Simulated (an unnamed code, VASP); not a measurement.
# TeO2 in two plane-wave programs, part 2 of 2

Wanted: the spread between two codes on one cell, functional and k mesh. The cell is taken from a series of VASP runs on this material, whose earlier steps may have relaxed, scaled or displaced it; both programs get it as it stands. Other levels of theory on this material are compared in a session of their own.

VASP 6.6.1 and the unnamed code.

So far. Step 2 (VASP: band structure, LDA): The run ends at a pressure of -3.70 GPa, with forces up to 0.016 eV/Å.

## Step 3: unnamed code: band structure, LDA

Level of this step: the unnamed code beside VASP: Kohn-Sham DFT, plane waves, LDA (unnamed code).

The unnamed code runs on its default PAW (the set named soft_2) files.

The same cell, functional (in two slightly different forms), mesh and smearing now go to the unnamed code, which takes its cutoff from its data sets.

input.yaml

```yaml
crystal:
  lattice:
    - [4.8082, 0.0, 0.0]
    - [0.0, 4.8082, 0.0]
    - [0.0, 0.0, 7.612]
  atoms:
    - { symbol: Te, position: [0.5234175013, 0.4765824987, 0.75] }
    - { symbol: Te, position: [0.9765824987, 0.9765824987, 0.5] }
    - { symbol: Te, position: [0.4765824987, 0.5234175013, 0.25] }
    - { symbol: Te, position: [0.0234175013, 0.0234175013, 0.0] }
    - { symbol: O, position: [0.254765694, 0.1401051468, 0.8108979313] }
    - { symbol: O, position: [0.3598948532, 0.754765694, 0.0608979313] }
    - { symbol: O, position: [0.745234306, 0.8598948532, 0.3108979313] }
    - { symbol: O, position: [0.6401051468, 0.245234306, 0.5608979313] }
    - { symbol: O, position: [0.754765694, 0.3598948532, 0.9391020687] }
    - { symbol: O, position: [0.8598948532, 0.745234306, 0.6891020687] }
    - { symbol: O, position: [0.245234306, 0.6401051468, 0.4391020687] }
    - { symbol: O, position: [0.1401051468, 0.254765694, 0.1891020687] }
hamiltonian:
  xc: lda
  pseudopotentials: { kind: paw }
kpoints:
  mp_grid: { grid: [4, 4, 4] }
  band_path:
    path:
      - [0.0, 0.0, 0.0]
      - [0.0, 0.14286, 0.0]
      - [0.0, 0.28571, 0.0]
      - [0.0, 0.35714, 0.0]
      - [0.0, 0.5, 0.0]
      - [0.07143, 0.5, 0.0]
      - [0.28571, 0.5, 0.0]
      - [0.42857, 0.5, 0.0]
      - [0.42857, 0.42857, 0.0]
      - [0.28571, 0.28571, 0.0]
      - [0.07143, 0.07143, 0.0]
      - [0.0, 0.0, 0.0]
      - [0.0, 0.0, 0.14286]
      - [0.0, 0.0, 0.35714]
      - [0.0, 0.0, 0.5]
      - [0.0, 0.14286, 0.5]
      - [0.0, 0.28571, 0.5]
      - [0.0, 0.5, 0.5]
      - [0.07143, 0.5, 0.5]
      - [0.28571, 0.5, 0.5]
      - [0.42857, 0.5, 0.5]
      - [0.5, 0.5, 0.5]
      - [0.28571, 0.28571, 0.5]
      - [0.14286, 0.14286, 0.5]
      - [0.0, 0.5, 0.0]
      - [0.0, 0.5, 0.14286]
      - [0.0, 0.5, 0.35714]
      - [0.0, 0.5, 0.5]
      - [0.5, 0.5, 0.14286]
      - [0.5, 0.5, 0.28571]
      - [0.5, 0.5, 0.5]
    npoints: 1
scf:
  occupations: { method: gaussian, width: 0.03 }
  n_extra_bands: 12
output:
  forces: true
  stress: true
  eigenvalues: true
```

The run is started by

```console
$ dft run input.yaml --threads 4 --pin off --max-ram 9216MiB --backend cpu --events-out ev --progress --plain --runs-dir out
```

Numbers of over 12 decimals in the logs are rounded to 6 here.

The log of the run:

```text
scf.n_extra_bands = 12 over 56 filled bands (N_el = 112.0): the run solves 68 bands
Engine: dft, aarch64-unknown-linux-gnu
Pseudopotentials: kind: paw
Pseudopotential: Te, paw, valence charge 16, recommended cutoff 420 eV (normal), Te.paw
Pseudopotential: O, paw, valence charge 6, recommended cutoff 420 eV (normal), O.paw
Functional definition: SPW92
  exchange = slater_x
  correlation = pw_c
Crystal: 12 atoms, lattice volume = 175.980 Å³
Basis set: ecut = 420 eV, 3405 PW (Γ)
Bands: 68, of which v1, the nominal top of the filled ones, is band 56 counted from 1 (55 counted from 0)
Symmetry: 8 space group operations
Space group: P41212 (ITA 92), of the structure as read, at distance tolerance 5.6e-5 Å
k-points: 18 of 64
Non-local potential: Te, projectors of the file, l = 0: 2, l = 1: 2, l = 2: 2, l = 3: 2
Non-local potential: O, projectors of the file, l = 0: 2, l = 1: 2, l = 2: 1
PAW form: soft (Blöchl's): semilocal exchange-correlation on the pseudo side does not see the compensation charge
PAW frozen core: Te, regenerated for the run's functional, and the local potential with it (the file was generated under x = pbe(κ = 0.804, μ = 0.219515), c = pbe(β = 0.066725))
PAW frozen core: O, regenerated for the run's functional, and the local potential with it (the file was generated under x = pbe(κ = 0.804, μ = 0.219515), c = pbe(β = 0.066725))
PAW one-centre angular grid: Te, 590 points (default); XC on 64 Gauss nodes
PAW one-centre angular grid: O, 110 points (default); XC on 64 Gauss nodes
Initial density: superposition of atomic densities (neutral atoms: chi_scale 0, normalization atom), corrected by the library's trained network
Initial wavefunctions: pseudopotential atomic-orbital guess
Functional: x = slater, c = lda
SCF iter   1: F=—  HF=-31743.114515 eV  |F-HF|=—  |Δ(HF+E_count)|=         —  Δρ=1.55e-2  dr2=3.86e-1  ethr=1.77e-3  ⟨swp⟩=6.1  Hψ=5281  notcnv=0
preconditioner: auto → Resta (q_TF=auto, 2.530 Å⁻¹)  ε∞=4.7  [insulator: Δε(μ)=2.860 eV  Ē_g=12.279 eV  σ=0.030 eV  W_gap=1.00  n_scr=46 (ndim 8)  ℏωp=23.8 eV  f_vac=0.052  D(μ)=0.00/eV (n_scr^D=0)  ε∞_Penn≈4.7]
SCF iter   2: F=—  HF=-31743.015572 eV  |F-HF|=—  |Δ(HF+E_count)|=   9.89e-2  Δρ=4.26e-3  dr2=1.18e-2  ethr=3.45e-4  ⟨swp⟩=2.2  Hψ=1870  notcnv=0  defer=123
SCF iter   3: F=—  HF=-31743.012822 eV  |F-HF|=—  |Δ(HF+E_count)|=   2.75e-3  Δρ=1.95e-3  dr2=3.87e-3  ethr=1.06e-5  ⟨swp⟩=2.9  Hψ=2146  notcnv=0  defer=123
SCF iter   4: F=—  HF=-31743.012202 eV  |F-HF|=—  |Δ(HF+E_count)|=   6.20e-4  Δρ=6.79e-4  dr2=5.78e-4  ethr=3.45e-6  ⟨swp⟩=1.0  Hψ=1101  notcnv=0  defer=123
SCF iter   5: F=—  HF=-31743.012111 eV  |F-HF|=—  |Δ(HF+E_count)|=   9.09e-5  Δρ=1.20e-4  dr2=3.15e-5  ethr=5.16e-7  ⟨swp⟩=2.2  Hψ=2111  notcnv=0  defer=123
SCF iter   6: F=—  HF=-31743.012238 eV  |F-HF|=—  |Δ(HF+E_count)|=   1.27e-4  Δρ=1.63e-5  dr2=6.65e-7  ethr=2.82e-8  ⟨swp⟩=2.6  Hψ=1679  notcnv=0  defer=123
SCF iter   7: F=-31743.012238 eV  HF=-31743.012238 eV  |F-HF|=3.42e-9  |Δ(HF+E_count)|=   1.31e-8  Δρ=3.37e-6  dr2=2.27e-8  ethr=8.93e-11  ⟨swp⟩=11.0  Hψ=5842  notcnv=0
SCF 1 converged in 7 iterations: F = -31743.012238 eV  dr2 = 2.27e-8
  greatest PAW one-centre occupation: 1.000 electrons in one spin orbital (limit 2), on the Te atom at site 1 (counted from 0), in its partial waves of l = 2
NSCF: frozen V_eff on 31 k-points
SCF converged after 7 iterations
Free energy (F): -31743.012238 eV
Harris-Foulkes:  -31743.012238 eV  (|F-HF|=3.42e-9)
Internal energy: -31743.012238 eV  (E = F + TS)
E sigma→0 (E₀):  -31743.012238 eV
Fermi energy:    9.211139 eV
--- Per-component energies (eV) ---
  E_band       = -1111.673801
  E_kinetic    = 2122.784965
  E_local      = -7630.936770  (includes V_loc(G=0)·N_el)
  E_nonlocal   = -819.874909
  E_hartree    = 4102.181738
  E_xc         = -1073.486804
  E_vxc        = -1162.991235  (∫ρ·V_xc dr)
  E_paw        = -19217.899446  (= ΣΔE_a)
  E_vpaw       = -1825.040862  (= ΣTr[D̂ρ^β])
  E_aug_tail   = 0.019079  (compensation charges beyond the density's cutoff)
  E_ewald      = -9229.290107
  E_core_change = 3.490017  (= ΣΔE_core)
  E_smearing   = -0.000000  (= −TS)
  E_closure    = 0.000000  (closes the sum)
  Σ components = -31743.012238   (vs F -31743.012238, Δ=0.00e0)
--- Forces (eV/Å), atoms counted from 1 ---
  atom   1  Te     0.08490777    -0.08490777    -0.00000000
  atom   2  Te    -0.08490777    -0.08490777     0.00000000
  atom   3  Te    -0.08490777     0.08490777    -0.00000000
  atom   4  Te     0.08490777     0.08490777    -0.00000000
  atom   5  O     -0.05157143    -0.03489377     0.03797986
  atom   6  O      0.03489377    -0.05157143     0.03797986
  atom   7  O      0.05157143     0.03489377     0.03797986
  atom   8  O     -0.03489377     0.05157143     0.03797986
  atom   9  O     -0.05157143     0.03489377    -0.03797986
  atom  10  O      0.03489377     0.05157143    -0.03797986
  atom  11  O      0.05157143    -0.03489377    -0.03797986
  atom  12  O     -0.03489377    -0.05157143    -0.03797986
  max |Σ_I F_I| component: 3.47e-17 eV/Å
--- Stress (GPa, compression-positive) ---
       -2.510972       0.000000       0.000000
        0.000000      -2.510972       0.000000
        0.000000       0.000000      -4.824100
  P = ⅓ Tr σ = -3.2820 GPa (-32.820 kbar)
--- Band table (eV; the first three rows and the last of 18) ---
  k-point 0: bands = [... 52 lower, 6.8338, 6.8338, 7.0793, 7.4567, 10.9355, 12.0164, 12.0164, 12.2975, ... 8 higher]
  k-point 1: bands = [... 52 lower, 6.9932, 7.0996, 7.1029, 7.4960, 11.1043, 11.7761, 12.3878, 12.4686, ... 8 higher]
  k-point 2: bands = [... 52 lower, 7.0710, 7.0710, 7.4263, 7.4263, 11.5898, 11.5898, 12.2002, 12.2002, ... 8 higher]
  k-point 17: bands = [... 52 lower, 7.1263, 7.1263, 7.1263, 7.1263, 11.8416, 11.8416, 11.8416, 11.8416, ... 8 higher]
```

Run time: 11 s. Hardware: 4 threads of Arm Neoverse V1, shared host; peak memory 0.68 GiB; 42 s of CPU time.

Reading the cycles: dr2 is the Hartree energy of the density residual (eV), the measure of convergence; HF is the Harris–Foulkes estimate of the energy, which meets the free energy F at convergence.

## Step 4: Side by side

Known differences besides the potentials themselves: the two LDA forms differ slightly; the data sets hold 112 valence electrons in the unnamed code (default PAW (the set named soft_2) files) and 72 in VASP; the cutoff is 420 eV in the unnamed code and 460 eV in VASP; VASP's log shows a relativistic correction to its local exchange, the unnamed code's none. Total energies have different zeros and are not compared.

Compared:

| quantity | unnamed code | VASP | difference |
| --- | --- | --- | --- |
| pressure (GPa) | -3.28 | -3.70 | +0.42 |
| pressure without the unnamed code's Pulay correction (GPa) | -4.05 | -3.70 | -0.35 |
| gap over the path points (eV) | 2.912 | 2.893 | +0.019 |

Levels at points of the path, from each program's valence-band top (eV; 4 filled, then empty):

| k (reciprocal lattice) | unnamed code | VASP |
| --- | --- | --- |
| 0.000 0.000 0.000 | -0.96 -0.96 -0.72 -0.34 3.14 4.22 4.22 | -0.98 -0.98 -0.75 -0.33 3.11 4.17 4.17 |
| 0.000 0.143 0.000 | -0.93 -0.89 -0.72 -0.22 3.13 4.12 4.15 | -0.95 -0.90 -0.74 -0.21 3.11 4.08 4.11 |
| 0.000 0.286 0.000 | -0.91 -0.67 -0.58 -0.04 3.19 3.75 3.98 | -0.94 -0.68 -0.59 -0.03 3.17 3.72 3.94 |
| 0.000 0.357 0.000 | -0.95 -0.60 -0.42 0.00 3.24 3.57 3.96 | -0.97 -0.62 -0.43 0.00 3.22 3.54 3.92 |
| 0.000 0.500 0.000 | -0.72 -0.72 -0.11 -0.11 3.33 3.33 4.25 | -0.74 -0.74 -0.12 -0.12 3.31 3.31 4.21 |
| 0.071 0.500 0.000 | -0.74 -0.74 -0.10 -0.10 3.32 3.32 4.28 | -0.76 -0.76 -0.10 -0.10 3.30 3.30 4.24 |
| 0.286 0.500 0.000 | -0.91 -0.91 -0.14 -0.14 3.35 3.35 4.49 | -0.93 -0.93 -0.14 -0.14 3.32 3.32 4.46 |
| 0.429 0.500 0.000 | -0.99 -0.99 -0.35 -0.35 3.49 3.49 4.49 | -1.01 -1.01 -0.36 -0.36 3.46 3.46 4.46 |
| 0.429 0.429 0.000 | -1.20 -0.80 -0.36 -0.28 3.37 3.57 4.44 | -1.22 -0.82 -0.36 -0.29 3.34 3.54 4.41 |
| 0.286 0.286 0.000 | -1.08 -0.39 -0.22 -0.12 2.91 3.92 4.18 | -1.12 -0.41 -0.23 -0.12 2.89 3.88 4.16 |

At this near-relaxed geometry the largest component of a force difference is 96 meV/Å. Among the levels compared at these points, filled levels agree within 32 meV and empty ones within 49 meV. The unnamed code's pressure holds a Pulay correction of 0.77 GPa; VASP's holds none.

## Step 5: Other set-ups

Further runs change the set-up of one program: the unnamed code's method, potentials or start, or VASP's data sets, cutoff or form of LDA. The table gives the unnamed code less VASP for each quantity, since a change that brings one quantity closer may part another.

| run | r.m.s. force difference (meV/Å) | pressure (GPa) | gap over the path points (eV) | pressure without the unnamed code's Pulay correction (GPa) |
| --- | --- | --- | --- | --- |
| as above | 57 | 0.42 | 0.019 | -0.35 |
| cores kept as stored | 49 | 0.54 | 0.021 | -0.16 |
| unnamed code's larger PAW set (cutoff 900 eV) | 46 | 0.58 | 0.022 | 0.50 |
| norm-conserving potentials (cutoff 1143 eV) | 69 | 0.051 | 0.025 | -0.0025 |

Wall times of the further runs, in the table's order: the unnamed code 11 s, the unnamed code 37 s and the unnamed code 48 s, on 4 threads of Arm Neoverse V1, shared host.

## Step 6: Results

| Property | Result |
| --- | --- |
| r.m.s. force difference (band structure, LDA) | 57 meV/Å |

What this shows: The r.m.s. force difference is 57 meV/Å (band structure, LDA), beyond the 12 meV/Å picked in this series as the mark of a large difference. Band structure, LDA, cores kept as stored: the difference in pressure goes from 0.42 to 0.54 GPa; the difference in pressure without the unnamed code's Pulay correction goes from -0.35 to -0.16 GPa. Band structure, LDA, the unnamed code's larger PAW set (cutoff 900 eV): the difference in pressure goes from 0.42 to 0.58 GPa; the difference in pressure without the unnamed code's Pulay correction goes from -0.35 to 0.50 GPa. Band structure, LDA, norm-conserving potentials (cutoff 1143 eV): the difference in pressure goes from 0.42 to 0.051 GPa; the difference in gap over the path points goes from 0.019 to 0.025 eV; the difference in pressure without the unnamed code's Pulay correction goes from -0.35 to -0.0025 GPa. 14 further runs of this series are not shown here. How closely two codes agree says nothing of how well the functional describes the real material.

[Lines on the potential files, build, host, timing and source positions are cut from VASP's logs without a mark.]

[Logs are printed without paths, hosts, clocks, repeated set-up lines and the standing remarks that a program may print on its own settings, such as how far it seeks lower states.]

[Hosts, paths, dates, database ids (printed as entryN), source tags and the programs' standing remarks are cut or masked in the printed files.]
